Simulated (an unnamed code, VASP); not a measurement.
# TaGe2 in two plane-wave programs

One calculation is typed for both programs; each brings its own data sets. How far apart do they land? The cell is taken from a series of runs on this material, whose earlier steps may have relaxed, scaled, displaced or heated it; both programs get it as it stands.

Program: the unnamed code. Level of theory: plane waves, with VASP 6.6.1 beside it; PBE with D3(BJ). Results are calculated unless marked as measured.

### 1. The structure

Symmetry: P6_222, No. 180, hexagonal system. Conventional cell: a = 4.938 Å, b = 4.938 Å, c = 6.730 Å, α = 90.00°, β = 90.00°, γ = 120.00°. Nearest to Ta lie 10 Ge at 2.66 to 2.87 Å. Nearest to Ge lie 5 Ge at 2.65 to 2.87 Å and 5 Ta at 2.66 to 2.87 Å. Farther neighbours are not listed.

As a file:

```cif
data_structure
_symmetry_space_group_name_H-M 'P 1'
_symmetry_Int_Tables_number 1
_cell_length_a 4.9380
_cell_length_b 4.9380
_cell_length_c 6.7300
_cell_angle_alpha 90.000
_cell_angle_beta 90.000
_cell_angle_gamma 120.000
_cell_volume 142.12
loop_
_atom_site_label
_atom_site_type_symbol
_atom_site_fract_x
_atom_site_fract_y
_atom_site_fract_z
_atom_site_occupancy
Ta1 Ta 0.50000 0.00000 0.50000 1
Ta2 Ta 0.50000 0.50000 0.83333 1
Ta3 Ta 0.00000 0.50000 0.16667 1
Ge4 Ge 0.16400 0.32800 0.50000 1
Ge5 Ge 0.83600 0.16400 0.83333 1
Ge6 Ge 0.67200 0.83600 0.16667 1
Ge7 Ge 0.83600 0.67200 0.50000 1
Ge8 Ge 0.16400 0.83600 0.83333 1
Ge9 Ge 0.32800 0.16400 0.16667 1
```

### 2. VASP: relaxation of cell and atoms, PBE with D3(BJ)

The relaxed volume is the usual yardstick between codes: in a stiff, nearly cubic crystal its relative difference is about their pressure difference at one cell divided by the bulk modulus.

Lines of VASP's logs that name or quote its potential files are left out.

The input, INCAR:

```
SYSTEM = TaGe2
PREC = Accurate
ENCUT = 500
EDIFF = 1E-07
NELM = 120
ISMEAR = 0
SIGMA = 0.1
LREAL = .FALSE.
ALGO = Normal
GGA = PE
IVDW = 12
NBANDS = 72
LASPH = .TRUE.
LORBIT = 11
LWAVE = .FALSE.
LCHARG = .FALSE.
ISIF = 3
IBRION = 2
NSW = 80
EDIFFG = -0.005
GGA_COMPAT = .FALSE.
NELMIN = 4
KPAR = 2
```

The input, POSCAR:

```
TaGe2
1.0
    4.9380000000      0.0000000000      0.0000000000
   -2.4690000000      4.2764330000      0.0000000000
    0.0000000000      0.0000000000      6.7300000000
Ta Ge
3 6
Direct
    0.4999999416      0.0000000585      0.5000000000
    0.4999999416      0.5000000585      0.8333333333
    0.9999999416      0.5000000585      0.1666666667
    0.1639999402      0.3280000557      0.5000000000
    0.8359999430      0.1640000571      0.8333333333
    0.6719999444      0.8360000599      0.1666666667
    0.8359999430      0.6720000613      0.5000000000
    0.1639999402      0.8360000599      0.8333333333
    0.3279999388      0.1640000571      0.1666666667
```

The input, KPOINTS:

```
Automatic mesh
0
Gamma
9 9 6
0 0 0
```

The projector-augmented-wave data sets are Ta_pv and Ge_d (PBE family, release 64).

Command:

```
$ mpirun -np 2 vasp_std
```

Numbers of over 12 decimals in the logs are rounded to 6 here.

What it wrote:

```text
[banner, memory and clock lines left out]
running    2 mpi-ranks, on    1 nodes
 distrk:  each k-point on    1 cores,    2 groups
 distr:  one band on    1 cores,    1 groups

 POSCAR found type information on POSCAR TaGe
 POSCAR found :  2 types and       9 ions
 LDA part: xc-table for (Slater+PW92), standard interpolation
 POSCAR, INCAR and KPOINTS ok, starting setup
 FFT: planning ... GRIDC
 FFT: planning ... GRID_SOFT
 FFT: planning ... GRID
 WAVECAR not read
 entering main loop
       N       E                     dE             d eps       ncg     rms          rms(c)
DAV:   1     0.159369822817E+04    0.15937E+04   -0.49178E+04  8992   0.430E+03
DAV:   2     0.247505930635E+03   -0.13462E+04   -0.12959E+04  6912   0.117E+03
DAV:   3    -0.369603294951E+02   -0.28447E+03   -0.27482E+03  7056   0.280E+02
DAV:   4    -0.656194205449E+02   -0.28659E+02   -0.27856E+02  8336   0.882E+01
DAV:   5    -0.666678821566E+02   -0.10485E+01   -0.10388E+01  8256   0.190E+01    0.262E+01
DAV:   6    -0.646420499774E+02    0.20258E+01   -0.70021E+00  9136   0.884E+00    0.114E+01
DAV:   7    -0.644023480190E+02    0.23970E+00   -0.73293E-01  8496   0.651E+00    0.403E+00
DAV:   8    -0.643742065949E+02    0.28141E-01   -0.12972E-01  8176   0.184E+00    0.380E-01
DAV:   9    -0.643725508586E+02    0.16557E-02   -0.23798E-02  9040   0.150E+00    0.188E-01
DAV:  10    -0.643724264172E+02    0.12444E-03   -0.19601E-03  8992   0.316E-01    0.739E-02
DAV:  11    -0.643723996273E+02    0.26790E-04   -0.30207E-04  8328   0.118E-01    0.215E-02
DAV:  12    -0.643724053015E+02   -0.56742E-05   -0.22614E-05  9352   0.322E-02    0.141E-02
DAV:  13    -0.643724027536E+02    0.25479E-05   -0.49960E-06  8856   0.200E-02    0.297E-03
DAV:  14    -0.643724026360E+02    0.11757E-06   -0.49690E-07  7152   0.620E-03    0.550E-04
DAV:  15    -0.643724025461E+02    0.89894E-07   -0.41556E-08  4640   0.158E-03
   1 F= -.69089045E+02 E0= -.69077761E+02  d E =-.690890E+02
 curvature:   0.00 expect dE= 0.000E+00 dE for cont linesearch  0.000E+00
 trial: gam= 0.00000 g(F)=  0.492E-04 g(S)=  0.103E-01 ort = 0.000E+00 (trialstep = 0.100E+01)
 search vector abs. value=  0.104E-01
 bond charge predicted
       N       E                     dE             d eps       ncg     rms          rms(c)
DAV:   1    -0.645949455069E+02   -0.22254E+00   -0.30438E+00  8952   0.171E+01    0.269E+00
DAV:   2    -0.644712168283E+02    0.12373E+00   -0.20881E-01  8872   0.424E+00    0.128E+00
DAV:   3    -0.644327999324E+02    0.38417E-01   -0.79294E-02  9448   0.255E+00    0.335E-01
DAV:   4    -0.644305073148E+02    0.22926E-02   -0.63872E-03  8312   0.657E-01    0.173E-01
DAV:   5    -0.644299991273E+02    0.50819E-03   -0.60984E-04  8776   0.166E-01    0.574E-02
DAV:   6    -0.644299930144E+02    0.61129E-05   -0.10239E-04  8680   0.101E-01    0.831E-03
DAV:   7    -0.644299911614E+02    0.18531E-05   -0.14435E-05  9064   0.396E-02    0.580E-03
DAV:   8    -0.644299917571E+02   -0.59574E-06   -0.14127E-06  8984   0.880E-03    0.228E-03
DAV:   9    -0.644299912968E+02    0.46034E-06   -0.69385E-07  7696   0.938E-03    0.111E-03
DAV:  10    -0.644299914258E+02   -0.12901E-06   -0.54398E-08  4528   0.236E-03    0.159E-04
DAV:  11    -0.644299914726E+02   -0.46814E-07   -0.14838E-08  4448   0.737E-04
   2 F= -.69086696E+02 E0= -.69075388E+02  d E =0.234980E-02
 trial-energy change:    0.002350  1 .order    0.002283   -0.010357    0.014922
 step:   0.4059(harm=  0.4097)  dis= 0.00026  next Energy=   -69.091143 (dE=-0.210E-02)
 bond charge predicted
       N       E                     dE             d eps       ncg     rms          rms(c)
DAV:   1    -0.644571452070E+02   -0.27154E-01   -0.10531E+00  8864   0.983E+00    0.161E+00
DAV:   2    -0.644133457131E+02    0.43799E-01   -0.74930E-02  8840   0.259E+00    0.763E-01
DAV:   3    -0.643998569055E+02    0.13489E-01   -0.27718E-02  9504   0.151E+00    0.208E-01
DAV:   4    -0.643990852495E+02    0.77166E-03   -0.23529E-03  8352   0.397E-01    0.102E-01
DAV:   5    -0.643989433842E+02    0.14187E-03   -0.22855E-04  9312   0.913E-02    0.450E-02
DAV:   6    -0.643989485135E+02   -0.51294E-05   -0.56225E-05  9048   0.728E-02    0.626E-03
DAV:   7    -0.643989456833E+02    0.28303E-05   -0.65396E-06  8832   0.267E-02    0.306E-03
DAV:   8    -0.643989456942E+02   -0.10910E-07   -0.28373E-07  6096   0.402E-03
   3 F= -.69091137E+02 E0= -.69079843E+02  d E =-.209121E-02
 curvature:  -0.20 expect dE=-0.111E-05 dE for cont linesearch -0.165E-08
 trial: gam= 0.00140 g(F)=  0.321E-05 g(S)=  0.220E-05 ort =-0.912E-05 (trialstep = 0.881E+00)
 search vector abs. value=  0.541E-05
 reached required accuracy - stopping structural energy minimisation
```

OUTCAR, selected parts (step 2):

```text
ion  position               nearest neighbor table
   1  0.500  0.000  0.500-   5 2.66   6 2.66   8 2.66   9 2.66   7 2.84   4 2.84   4 2.84   7 2.84
                             4 2.87   7 2.87   2 3.34   2 3.34   3 3.34   3 3.34
   2  0.500  0.500  0.833-   6 2.66   9 2.66   7 2.66   4 2.66   5 2.84   8 2.84   8 2.84   5 2.84
                             5 2.87   8 2.87   1 3.34   1 3.34   3 3.34   3 3.34
   3  1.000  0.500  0.167-   5 2.66   8 2.66   4 2.66   7 2.66   6 2.84   9 2.84   9 2.84   6 2.84
                             6 2.87   9 2.87   1 3.34   1 3.34   2 3.34   2 3.34
   4  0.164  0.328  0.500-   5 2.65   9 2.65   3 2.66   2 2.66   7 2.81   1 2.84   1 2.84   1 2.87
                             7 2.87   7 2.87
   5  0.836  0.164  0.833-   6 2.65   4 2.65   3 2.66   1 2.66   8 2.81   2 2.84   2 2.84   2 2.87
                             8 2.87   8 2.87
   6  0.672  0.836  0.167-   5 2.65   7 2.65   2 2.66   1 2.66   9 2.81   3 2.84   3 2.84   3 2.87
                             9 2.87   9 2.87
   7  0.836  0.672  0.500-   6 2.65   8 2.65   2 2.66   3 2.66   4 2.81   1 2.84   1 2.84   1 2.87
                             4 2.87   4 2.87
   8  0.164  0.836  0.833-   9 2.65   7 2.65   3 2.66   1 2.66   5 2.81   2 2.84   2 2.84   2 2.87
                             5 2.87   5 2.87
   9  0.328  0.164  0.167-   8 2.65   4 2.65   2 2.66   1 2.66   6 2.81   3 2.84   3 2.84   3 2.87
                             6 2.87   6 2.87

  LATTYP: Found a hexagonal cell.
 ALAT       =     4.9380000000
 C/A-ratio  =     1.3628999595

 Subroutine GETGRP returns: Found 12 space group operations
 (whereof  4 operations were pure point group operations)

The static configuration has the point symmetry D_2 .
 The point group associated with its full space group is D_6 .

 Found     48 irreducible k-points:

   k-points           NKPTS =     48   k-points in BZ     NKDIM =     48   number of bands    NBANDS=     72

   dimension x,y,z NGX =    36 NGY =   36 NGZ =   50
   dimension x,y,z NGXF=    72 NGYF=   72 NGZF=  100

   ENCUT  =  500.0 eV  36.75 Ry    6.06 a.u.   9.00  9.00 12.27*2*pi/ulx,y,z

   NELECT =     117.0000    total number of electrons

 k-points in reciprocal lattice and weights: Automatic mesh
   0.00000000  0.00000000  0.00000000       0.002
   0.11111111  0.00000000  0.00000000       0.012
   0.22222222 -0.00000000  0.00000000       0.012
   0.33333333  0.00000000  0.00000000       0.012
   0.44444444 -0.00000000  0.00000000       0.012
   0.11111111  0.11111111  0.00000000       0.012
   0.22222222  0.11111111  0.00000000       0.025
   0.33333333  0.11111111  0.00000000       0.025
   0.44444444  0.11111111  0.00000000       0.012
[...]
0.33333333  0.22222222  0.50000000       0.025
   0.33333333  0.33333333  0.50000000       0.004

 Edisp (eV)   -4.65670

 average (electrostatic) potential at core
       1 -34.7242       2 -34.7242       3 -34.7242       4 -71.0210       5 -71.0210
       6 -71.0210       7 -71.0210       8 -71.0210       9 -71.0210

 E-fermi :   8.3594

 k-point     1 :       0.0000    0.0000    0.0000
  band No.  band energies     occupation
    ...
     55       5.9677      2.00000
     56       5.9943      2.00000
     57       6.1576      2.00000
     58       6.1576      2.00000
     59       6.7875      2.00000
     60       9.2637      0.00000
     61      10.8234      0.00000
     62      11.0954      0.00000
     63      11.0954      0.00000
     64      11.4956      0.00000
    ...

 k-point     2 :       0.1111    0.0000    0.0000
  band No.  band energies     occupation
    ...
     55       5.9761      2.00000
     56       6.2054      2.00000
     57       6.3284      2.00000
     58       6.5351      2.00000
     59       6.7601      2.00000
     60       9.2390      0.00000
     61      10.4045      0.00000
     62      10.6302      0.00000
     63      10.8487      0.00000
     64      11.3110      0.00000
    ...

 k-point     3 :       0.2222   -0.0000    0.0000
  band No.  band energies     occupation
    ...
     55       6.3254      2.00000
     56       6.4847      2.00000
     57       6.4924      2.00000
     58       6.8672      2.00000
     59       6.9704      2.00000
     60       8.9091      0.00000
     61       9.7773      0.00000
     62      10.2420      0.00000
     63      10.7498      0.00000
     64      10.9516      0.00000
    ...

 Edisp (eV)   -4.69219

  Total      -0.01228    -0.01228     0.01048     0.00000     0.00000     0.00000
  in kB      -0.13769    -0.13769     0.11755     0.00000     0.00000     0.00000
  external pressure =       -0.05 kB  Pullay stress =        0.00 kB

  energy-cutoff  :      500.00
  volume of cell :      142.83
      direct lattice vectors                 reciprocal lattice vectors
     4.944685721 -0.000000000 -0.000000000     0.202237322  0.116761785 -0.000000000
    -2.472342861  4.282223003  0.000000000     0.000000000  0.233523569 -0.000000000
     0.000000000  0.000000000  6.745690251     0.000000000  0.000000000  0.148242798

 POSITION                                       TOTAL-FORCE (eV/Angst)
 -----------------------------------------------------------------------------------
      2.47234      0.00000      3.37285         0.000000     -0.000000     -0.000000
      1.23617      2.14111      5.62141        -0.000000     -0.000000     -0.000000
      3.70851      2.14111      1.12428         0.000000     -0.000000     -0.000000
     -0.00000      1.40431      3.37285        -0.000000     -0.003331     -0.000000
      3.72852      0.70216      5.62141         0.002885     -0.001665      0.000000
      1.25617      3.58007      1.12428         0.002885      0.001665     -0.000000
      2.47234      2.87791      3.37285         0.000000      0.003331     -0.000000
     -1.25617      3.58007      5.62141        -0.002885      0.001665      0.000000
      1.21617      0.70216      1.12428        -0.002885     -0.001665      0.000000
 -----------------------------------------------------------------------------------
    total drift:                                0.000696     -0.000438     -0.000023

  FREE ENERGIE OF THE ION-ELECTRON SYSTEM (eV)
  ---------------------------------------------------
  free  energy   TOTEN  =       -69.0911366568 eV

  energy  without entropy=      -69.0685498345  energy(sigma->0) =      -69.07984325

 reached required accuracy - stopping structural energy minimisation

 total charge
# of ion       s       p       d       tot
------------------------------------------
    1        0.270   6.154   2.450   8.874
    2        0.270   6.154   2.450   8.874
    3        0.270   6.154   2.450   8.874
    4        1.136   1.246  10.080  12.462
    5        1.136   1.246  10.080  12.462
    6        1.136   1.246  10.080  12.462
    7        1.136   1.246  10.080  12.462
    8        1.136   1.246  10.080  12.462
    9        1.136   1.246  10.080  12.462
--------------------------------------------------
tot          7.628  25.936  67.829 101.393

[... 3 further parts left out ...]
```

This run has no spin polarisation. Its electron count is odd, so without a moment it is a metal by construction. Dispersion corrections of this kind ignore metallic screening and tend to overbind metals. The run keeps the 12 symmetry operations of its start, so it cannot find a distortion of lower symmetry.

(Part 1 of 2 ends here.)

[Lines on the potential files, build, host, timing and source positions are cut from VASP's logs without a mark.]

[Logs are printed without paths, hosts, clocks, repeated set-up lines and the standing remarks that a program may print on its own settings, such as how far it seeks lower states.]

[Hosts, paths, dates, database ids (printed as entryN), source tags and the programs' standing remarks are cut or masked in the printed files.]

[VASP runs that did not converge can be left out without a line of their own.]
